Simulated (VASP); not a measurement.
# SiC: deformation potentials, by functional

SiC, F-43m (no. 216), 2 atoms in the cell.

| Functional | Valence deformation potential b (eV) | Valence deformation potential d (eV) | Optical deformation potential d0 (eV) | Time (s) |
|---|---|---|---|---|
| PBE | -2.25 | -5.43 | 24.0 | 99 |
| LDA | -2.27 | -5.87 | 23.9 | 85 |
| PBEsol | -2.26 | -5.80 | 23.8 | 84 |

## Input of the first row

INCAR.step1:
```
PREC = Accurate
ENCUT = 520
EDIFF = 1E-8
LREAL = False
LASPH = True
LWAVE = False
LCHARG = False
ALGO = Normal
NELM = 100
ISMEAR = 0
SIGMA = 0.01
EFERMI = MIDGAP
GGA = PE
IBRION = 2
ISIF = 3
NSW = 60
EDIFFG = -0.001
```

INCAR.step2, as INCAR.step1 but for:
```
- IBRION = 2
- ISIF = 3
- NSW = 60
- EDIFFG = -0.001
+ ISYM = 0
+ NBANDS = 12
```

INCAR.step3, as INCAR.step2 but for:
```
- ISYM = 0
+ ICORELEVEL = 1
```

INCAR.step5, as INCAR.step3 but for:
```
- ICORELEVEL = 1
- NBANDS = 12
+ IBRION = 2
+ ISIF = 2
+ NSW = 40
+ EDIFFG = -0.001
```

KPOINTS.step1:
```
k-points
0
Gamma
  12 12 12
```

KPOINTS.step2:
```
k-points
0
Gamma
  14 14 14
```

KPOINTS.step3:
```
k-points
0
Gamma
  9 9 9
```

KPOINTS_OPT:
```
Gamma, valence top, conduction bottom
5
Reciprocal
 0.0000000000  0.0000000000  0.0000000000 1
 0.0000000000  0.0000000000  0.0000000000 1
 0.5000000000  0.5000000000  0.0000000000 1
 0.0000000000  0.5000000000  0.5000000000 1
 0.5000000000  0.0000000000  0.5000000000 1
```

POSCAR.step1:
```
SiC
1.0
    0.0000000000      2.1790000000      2.1790000000
    2.1790000000      0.0000000000      2.1790000000
    2.1790000000      2.1790000000      0.0000000000
Si C
1 1
Direct
    0.0000000000      0.0000000000      0.0000000000
    0.7500000000      0.7500000000      0.7500000000
```

POSCAR.step2:
```
Si C
 1.0000000000000000
     0.0000000000000000    2.1897023080201286    2.1897023080201286
     2.1897023080201286   -0.0000000000000000    2.1897023080201286
     2.1897023080201286    2.1897023080201286   -0.0000000000000000
 Si  C
   1   1
Direct
  0.0000000000000000  0.0000000000000000 -0.0000000000000000
  0.7500000000000000  0.7500000000000000  0.7500000000000000
```

POSCAR.step3:
```
Si C
 1.0000000000000000
     0.0000000000000000    2.1970013157135293    2.1751042926333275
     2.1970013157135293    0.0000000000000000    2.1751042926333275
     2.1970013157135293    2.1970013157135293    0.0000000000000000
 Si  C
   1   1
Direct
  0.0000000000000000  0.0000000000000000 -0.0000000000000000
  0.7500000000000001  0.7500000000000001  0.7500000000000001
```

POSCAR.step4:
```
Si C
 1.0000000000000000
     0.0000000000000000    2.1824033003267282    2.2043003234069292
     2.1824033003267282    0.0000000000000000    2.2043003234069292
     2.1824033003267282    2.1824033003267282    0.0000000000000000
 Si  C
   1   1
Direct
  0.0000000000000000 -0.0000000000000000  0.0000000000000000
  0.7499999999999998  0.7500000000000001  0.7500000000000003
```

POSCAR.step5:
```
Si C
 1.0000000000000000
    -0.0437940461604026    2.1678052849399272    2.1678052849399272
     2.1678052849399272   -0.0437940461604026    2.1678052849399272
     2.1678052849399272    2.1678052849399272   -0.0437940461604026
 Si  C
   1   1
Direct
  0.0000000000000000  0.0000000000000000  0.0000000000000000
  0.7499999999999999  0.7499999999999999  0.7500000000000001
```

POSCAR.step6:
```
Si C
   1.00000000000000
    -0.0437940461604026    2.1678052849399272    2.1678052849399272
     2.1678052849399272   -0.0437940461604026    2.1678052849399272
     2.1678052849399272    2.1678052849399272   -0.0437940461604026
  Si              C
     1     1
Direct
     0.0010239519492305    0.0010239519492305    0.0010239519492305
     0.7489760480507694    0.7489760480507694    0.7489760480507694
```

POSCAR.step7:
```
Si C
 1.0000000000000000
     0.0437940461604026    2.2115993311003299    2.2115993311003299
     2.2115993311003299    0.0437940461604026    2.2115993311003299
     2.2115993311003299    2.2115993311003299    0.0437940461604026
 Si  C
   1   1
Direct
  0.0000000000000000  0.0000000000000000 -0.0000000000000000
  0.7500000000000000  0.7500000000000001  0.7499999999999997
```

POSCAR.step8:
```
Si C
   1.00000000000000
     0.0437940461604026    2.2115993311003299    2.2115993311003299
     2.2115993311003299    0.0437940461604026    2.2115993311003299
     2.2115993311003299    2.2115993311003299    0.0437940461604026
  Si              C
     1     1
Direct
     0.9991670979101659    0.9991670979101659    0.9991670979101659
     0.7508329020898341    0.7508329020898341    0.7508329020898341
```

POSCAR.step9:
```
Si C
 1.0000000000000000
     0.0000000000000000    2.1897023080201286    2.1897023080201286
     2.1897023080201286   -0.0000000000000000    2.1897023080201286
     2.1897023080201286    2.1897023080201286   -0.0000000000000000
 Si  C
   1   1
Direct
 -0.0013183305033634 -0.0013183305033634  0.0039549915100901
  0.7513183305033633  0.7513183305033633  0.7460450084899100
```

POSCAR.step10:
```
Si C
 1.0000000000000000
     0.0000000000000000    2.1897023080201286    2.1897023080201286
     2.1897023080201286   -0.0000000000000000    2.1897023080201286
     2.1897023080201286    2.1897023080201286   -0.0000000000000000
 Si  C
   1   1
Direct
  0.0013183305033634  0.0013183305033634 -0.0039549915100901
  0.7486816694966366  0.7486816694966366  0.7539549915100900
```

Commands (each step's output is kept before the next begins):
```
cat potpaw_PBE.64/Si/POTCAR potpaw_PBE.64/C/POTCAR > POTCAR
cp INCAR.step1 INCAR
cp KPOINTS.step1 KPOINTS
cp POSCAR.step1 POSCAR
mpirun -np 2 vasp_std > vasp.out
cp CONTCAR POSCAR
cp INCAR.step2 INCAR
cp KPOINTS.step2 KPOINTS
cp POSCAR.step2 POSCAR
mpirun -np 2 vasp_std > vasp.out
cp INCAR.step3 INCAR
cp KPOINTS.step3 KPOINTS
cp POSCAR.step3 POSCAR
mpirun -np 2 vasp_std > vasp.out
cp POSCAR.step4 POSCAR
mpirun -np 2 vasp_std > vasp.out
cp INCAR.step5 INCAR
cp POSCAR.step5 POSCAR
mpirun -np 2 vasp_std > vasp.out
cp INCAR.step3 INCAR
cp POSCAR.step6 POSCAR
mpirun -np 2 vasp_std > vasp.out
cp INCAR.step5 INCAR
cp POSCAR.step7 POSCAR
mpirun -np 2 vasp_std > vasp.out
cp INCAR.step3 INCAR
cp POSCAR.step8 POSCAR
mpirun -np 2 vasp_std > vasp.out
cp POSCAR.step9 POSCAR
mpirun -np 2 vasp_std > vasp.out
cp POSCAR.step10 POSCAR
mpirun -np 2 vasp_std > vasp.out
```

Changes of the last row against the first:
```
(all steps)
- GGA = PE
+ GGA = PS
```

VASP 6.6.1 took 99 s on 2 cores (Intel Xeon 6975P-C (Granite Rapids)), a shared host.
